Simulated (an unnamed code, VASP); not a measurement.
# ScF3 in two plane-wave programs

One calculation is typed for both programs; each brings its own data sets and cutoff. How far apart do they land?

Calculated with the unnamed code; plane waves, with VASP 6.6.1 beside it; relaxation of cell and atoms at HSE06.

**1. Set-up**

It takes space group Pm-3m (No. 221, cubic). The conventional cell has a = 4.052 Å, b = 4.052 Å, c = 4.052 Å, α = 90.00°, β = 90.00°, γ = 90.00°. Nearest to Sc lie 6 F at 2.03 Å. F has 2 Sc at 2.03 Å nearest. Farther neighbours and most contacts between anions are not listed.

As a file:

```
Sc F
1.0
     4.05218    0.00000    0.00000
     0.00000    4.05218    0.00000
     0.00000    0.00000    4.05218
Sc F
1 3
Cartesian
  0.0000 0.0000 0.0000
  0.0000 0.0000 2.0261
  0.0000 2.0261 0.0000
  2.0261 0.0000 0.0000
```

**2. VASP: relaxation of cell and atoms, HSE06**

The relaxed volume is the usual yardstick between codes: its relative difference is about their pressure difference at one cell divided by the bulk modulus.

Lines of VASP's logs that name or quote its potential files are left out.

INCAR

```
SYSTEM = ScF3
PREC = Accurate
ENCUT = 520
EDIFF = 1E-06
NELM = 100
ISMEAR = 0
SIGMA = 0.03
LREAL = .FALSE.
ALGO = Normal
LHFCALC = .TRUE.
AEXX = 0.25
GGA = PE
HFSCREEN = 0.2
LASPH = .TRUE.
NBANDS = 22
PRECFOCK = Fast
LORBIT = 11
LWAVE = .FALSE.
LCHARG = .FALSE.
KPAR = 4
IBRION = 2
NSW = 50
ISIF = 3
EDIFFG = -0.004
```

POSCAR

```
ScF3
1.0
    4.0521798115      0.0000000000      0.0000000000
    0.0000000000      4.0521798115      0.0000000000
    0.0000000000      0.0000000000      4.0521798115
Sc F
1 3
Direct
    0.0000000000      0.0000000000      0.0000000000
    0.0000000000      0.0000000000      0.5000000000
    0.0000000000      0.5000000000      0.0000000000
    0.5000000000      0.0000000000      0.0000000000
```

KPOINTS

```
Automatic mesh
0
Gamma
4 4 4
0 0 0
```

Potentials, in the order of the species: Sc_sv and F (PBE family, release 64).

Command:

```console
$ mpirun -np 4 vasp_std
```

Numbers of over 12 decimals in the logs are rounded to 6 here.

The log of the run:

```text
[banner, memory and clock lines left out]
running    4 mpi-ranks, on    1 nodes
 distrk:  each k-point on    1 cores,    4 groups
 distr:  one band on    1 cores,    1 groups

 POSCAR found type information on POSCAR ScF
 POSCAR found :  2 types and       4 ions
 LDA part: xc-table for (Slater+PW92), standard interpolation
 found WAVECAR, reading the header
 POSCAR, INCAR and KPOINTS ok, starting setup
 FFT: planning ... GRIDC
 FFT: planning ... GRID_SOFT
 FFT: planning ... GRID
 reading WAVECAR
 the WAVECAR file was read successfully
 initial charge from wavefunction
 entering main loop
       N       E                     dE             d eps       ncg     rms          rms(c)
DAV:   1    -0.341677641755E+02   -0.34168E+02   -0.76954E-01   608   0.177E+01    0.222E+00
DAV:   2    -0.340749114629E+02    0.92853E-01   -0.18908E-01   600   0.611E+00    0.979E-01
DAV:   3    -0.340730207235E+02    0.18907E-02   -0.64892E-02   668   0.291E+00    0.645E-01
DAV:   4    -0.340722409366E+02    0.77979E-03   -0.21945E-03   568   0.483E-01    0.378E-01
DAV:   5    -0.340715049215E+02    0.73602E-03   -0.17360E-03   524   0.351E-01    0.193E-01
DAV:   6    -0.340713894542E+02    0.11547E-03   -0.17024E-04   668   0.145E-01    0.107E-01
DAV:   7    -0.340713375034E+02    0.51951E-04   -0.17495E-05   688   0.772E-02    0.637E-02
DAV:   8    -0.340713259362E+02    0.11567E-04   -0.87399E-06   662   0.403E-02    0.388E-02
DAV:   9    -0.340713231779E+02    0.27583E-05   -0.21401E-06   396   0.192E-02    0.222E-02
DAV:  10    -0.340713228809E+02    0.29703E-06   -0.17975E-06   350   0.152E-02
   1 F= -.34071323E+02 E0= -.34071323E+02  d E =-.340713E+02
 curvature:   0.00 expect dE= 0.000E+00 dE for cont linesearch  0.000E+00
 trial: gam= 0.00000 g(F)=  0.000E+00 g(S)=  0.180E-02 ort = 0.000E+00 (trialstep = 0.100E+01)
 search vector abs. value=  0.180E-02
 bond charge predicted
       N       E                     dE             d eps       ncg     rms          rms(c)
DAV:   1    -0.340862778962E+02   -0.14955E-01   -0.42391E-01   528   0.683E+00    0.108E+00
DAV:   2    -0.340736666229E+02    0.12611E-01   -0.18997E-02   480   0.119E+00    0.452E-01
DAV:   3    -0.340721216731E+02    0.15449E-02   -0.10239E-02   490   0.824E-01    0.147E-01
DAV:   4    -0.340718882902E+02    0.23338E-03   -0.73353E-04   608   0.442E-01    0.591E-02
DAV:   5    -0.340718159076E+02    0.72383E-04   -0.14654E-04   628   0.221E-01    0.336E-02
DAV:   6    -0.340718119518E+02    0.39557E-05   -0.21653E-05   604   0.644E-02    0.233E-02
DAV:   7    -0.340718103800E+02    0.15719E-05   -0.42549E-06   466   0.190E-02    0.147E-02
DAV:   8    -0.340718108540E+02   -0.47405E-06   -0.11373E-06   318   0.971E-03
   2 F= -.34071811E+02 E0= -.34071811E+02  d E =-.487973E-03
 trial-energy change:   -0.000488  1 .order   -0.000505   -0.001796    0.000785
 step:   0.6872(harm=  0.6957)  dis= 0.00000  next Energy=   -34.071934 (dE=-0.611E-03)
 bond charge predicted
       N       E                     dE             d eps       ncg     rms          rms(c)
DAV:   1    -0.340733508122E+02   -0.15404E-02   -0.41702E-02   528   0.214E+00    0.336E-01
DAV:   2    -0.340721249589E+02    0.12259E-02   -0.18489E-03   498   0.380E-01    0.142E-01
DAV:   3    -0.340719742990E+02    0.15066E-03   -0.10097E-03   488   0.258E-01    0.467E-02
DAV:   4    -0.340719525668E+02    0.21732E-04   -0.73211E-05   592   0.138E-01    0.181E-02
DAV:   5    -0.340719449932E+02    0.75736E-05   -0.14632E-05   628   0.693E-02    0.975E-03
DAV:   6    -0.340719437188E+02    0.12744E-05   -0.19189E-06   432   0.200E-02    0.693E-03
DAV:   7    -0.340719429351E+02    0.78370E-06   -0.41084E-07   256   0.658E-03
   3 F= -.34071943E+02 E0= -.34071943E+02  d E =-.620054E-03
 curvature:  -0.35 expect dE=-0.445E-06 dE for cont linesearch -0.445E-06
 trial: gam= 0.00000 g(F)=  0.698E-53 g(S)=  0.128E-05 ort =-0.479E-04 (trialstep = 0.937E+00)
 search vector abs. value=  0.128E-05
 reached required accuracy - stopping structural energy minimisation
```

OUTCAR, selected parts (step 2):

```text
ion  position               nearest neighbor table
   1  0.000  0.000  0.000-   2 2.03   3 2.03   4 2.03   2 2.03   3 2.03   4 2.03
   2  0.000  0.000  0.500-   1 2.03   1 2.03
   3  0.000  0.500  0.000-   1 2.03   1 2.03
   4  0.500  0.000  0.000-   1 2.03   1 2.03

  LATTYP: Found a simple cubic cell.
 ALAT       =     4.0521798115

 Subroutine GETGRP returns: Found 48 space group operations
 (whereof 48 operations were pure point group operations)

The static configuration has the point symmetry O_h .

 Found     10 irreducible k-points:

   k-points           NKPTS =     10   k-points in BZ     NKDIM =     64   number of bands    NBANDS=     22

   dimension x,y,z NGX =    30 NGY =   30 NGZ =   30
   dimension x,y,z NGXF=    60 NGYF=   60 NGZF=   60

   ENCUT  =  520.0 eV  38.22 Ry    6.18 a.u.   7.53  7.53  7.53*2*pi/ulx,y,z

   NELECT =      32.0000    total number of electrons

 k-points in reciprocal lattice and weights: Automatic mesh
   0.00000000  0.00000000  0.00000000       0.016
   0.25000000  0.00000000  0.00000000       0.094
   0.50000000  0.00000000  0.00000000       0.047
   0.25000000  0.25000000  0.00000000       0.188
   0.50000000  0.25000000  0.00000000       0.188
   0.50000000  0.50000000  0.00000000       0.047
   0.25000000  0.25000000  0.25000000       0.125
   0.50000000  0.25000000  0.25000000       0.188
   0.50000000  0.50000000  0.25000000       0.094
   0.50000000  0.50000000  0.50000000       0.016

  exchange ACFDT corr.  =         0.00000000  see jH, gK, PRB 81, 115126

 average (electrostatic) potential at core
       1 -46.5836       2 -72.3843       3 -72.3843       4 -72.3843

 E-fermi :  -4.9682

 k-point     1 :       0.0000    0.0000    0.0000
  band No.  band energies     occupation
    ...
     12      -5.8192      2.00000
     13      -5.8192      2.00000
     14      -5.7335      2.00000
     15      -5.7335      2.00000
     16      -5.7335      2.00000
     17       3.5141      0.00000
     18       3.5141      0.00000
     19       3.5141      0.00000
     20       4.6590      0.00000
     21       5.1040      0.00000
    ...

 k-point     2 :       0.2500    0.0000    0.0000
  band No.  band energies     occupation
    ...
     12      -6.0409      2.00000
     13      -6.0409      2.00000
     14      -5.8770      2.00000
     15      -5.7590      2.00000
     16      -5.7590      2.00000
     17       3.5357      0.00000
     18       3.9548      0.00000
     19       3.9548      0.00000
     20       5.1198      0.00000
     21       5.3592      0.00000
    ...

 k-point     3 :       0.5000    0.0000    0.0000
  band No.  band energies     occupation
    ...
     12      -6.3452      2.00000
     13      -6.3452      2.00000
     14      -5.9339      2.00000
     15      -5.7577      2.00000
     16      -5.7577      2.00000
     17       3.5574      0.00000
     18       4.4027      0.00000
     19       4.4027      0.00000
     20       5.1348      0.00000
     21       6.3128      0.00000
    ...

  Total        0.0059474      0.0059474      0.0059474     -0.0000000     -0.0000000      0.0000000
  in kB        0.1440053      0.1440053      0.1440053     -0.0000000     -0.0000000      0.0000000
  external PRESSURE =       0.1440053 kB  Pullay stress =       0.0000000 kB

  energy-cutoff  :      520.00
  volume of cell :       66.17
      direct lattice vectors                 reciprocal lattice vectors
     4.044698793 -0.000000000 -0.000000000     0.247237199  0.000000000 -0.000000000
    -0.000000000  4.044698793 -0.000000000     0.000000000  0.247237199 -0.000000000
     0.000000000  0.000000000  4.044698793     0.000000000  0.000000000  0.247237199

 POSITION                                       TOTAL-FORCE (eV/Angst)
 -----------------------------------------------------------------------------------
      0.00000      0.00000      0.00000         0.000000      0.000000      0.000000
      0.00000      0.00000      2.02235        -0.000000      0.000000      0.000000
     -0.00000      2.02235     -0.00000        -0.000000      0.000000      0.000000
      2.02235     -0.00000     -0.00000         0.000000      0.000000      0.000000
 -----------------------------------------------------------------------------------
    total drift:                               -0.000002     -0.000004     -0.000008

  FREE ENERGIE OF THE ION-ELECTRON SYSTEM (eV)
  ---------------------------------------------------
  free  energy   TOTEN  =       -34.0719429351 eV

  energy  without entropy=      -34.0719429351  energy(sigma->0) =      -34.07194294

 reached required accuracy - stopping structural energy minimisation

 total charge
# of ion       s       p       d       tot
------------------------------------------
    1        2.183   6.251   0.833   9.266
    2        1.744   4.432   0.000   6.177
    3        1.744   4.432   0.000   6.177
    4        1.744   4.432   0.000   6.177
--------------------------------------------------
tot          7.416  19.548   0.833  27.797

[... 3 further parts left out ...]
```

CONTCAR:

```
ScF3
   1.00000000000000
     4.0446987932104834   -0.0000000000000000   -0.0000000000000000
    -0.0000000000000000    4.0446987932104834   -0.0000000000000000
     0.0000000000000000    0.0000000000000000    4.0446987932104834
  Sc              F
     1     3
Direct
     0.0000000000000000    0.0000000000000000    0.0000000000000000
     0.0000000000000000    0.0000000000000000    0.5000000000000000
     0.0000000000000000    0.5000000000000000    0.0000000000000000
     0.5000000000000000    0.0000000000000000    0.0000000000000000
```

The gap is read on the k-mesh alone, so it is an upper bound where the band edges lie off the mesh. The k-mesh is coarse for exact exchange; levels may shift by about 0.1 eV on a finer one.

(Continued in part 2 of 2.)

[Lines on the potential files, build, host, timing and source positions are cut from VASP's logs without a mark.]

[Logs are printed without paths, hosts, clocks, repeated set-up lines and the standing remarks that a program may print on its own settings, such as how far it seeks lower states.]

[Hosts, paths, dates, database ids (printed as entryN), source tags and the programs' standing remarks are cut or masked in the printed files.]
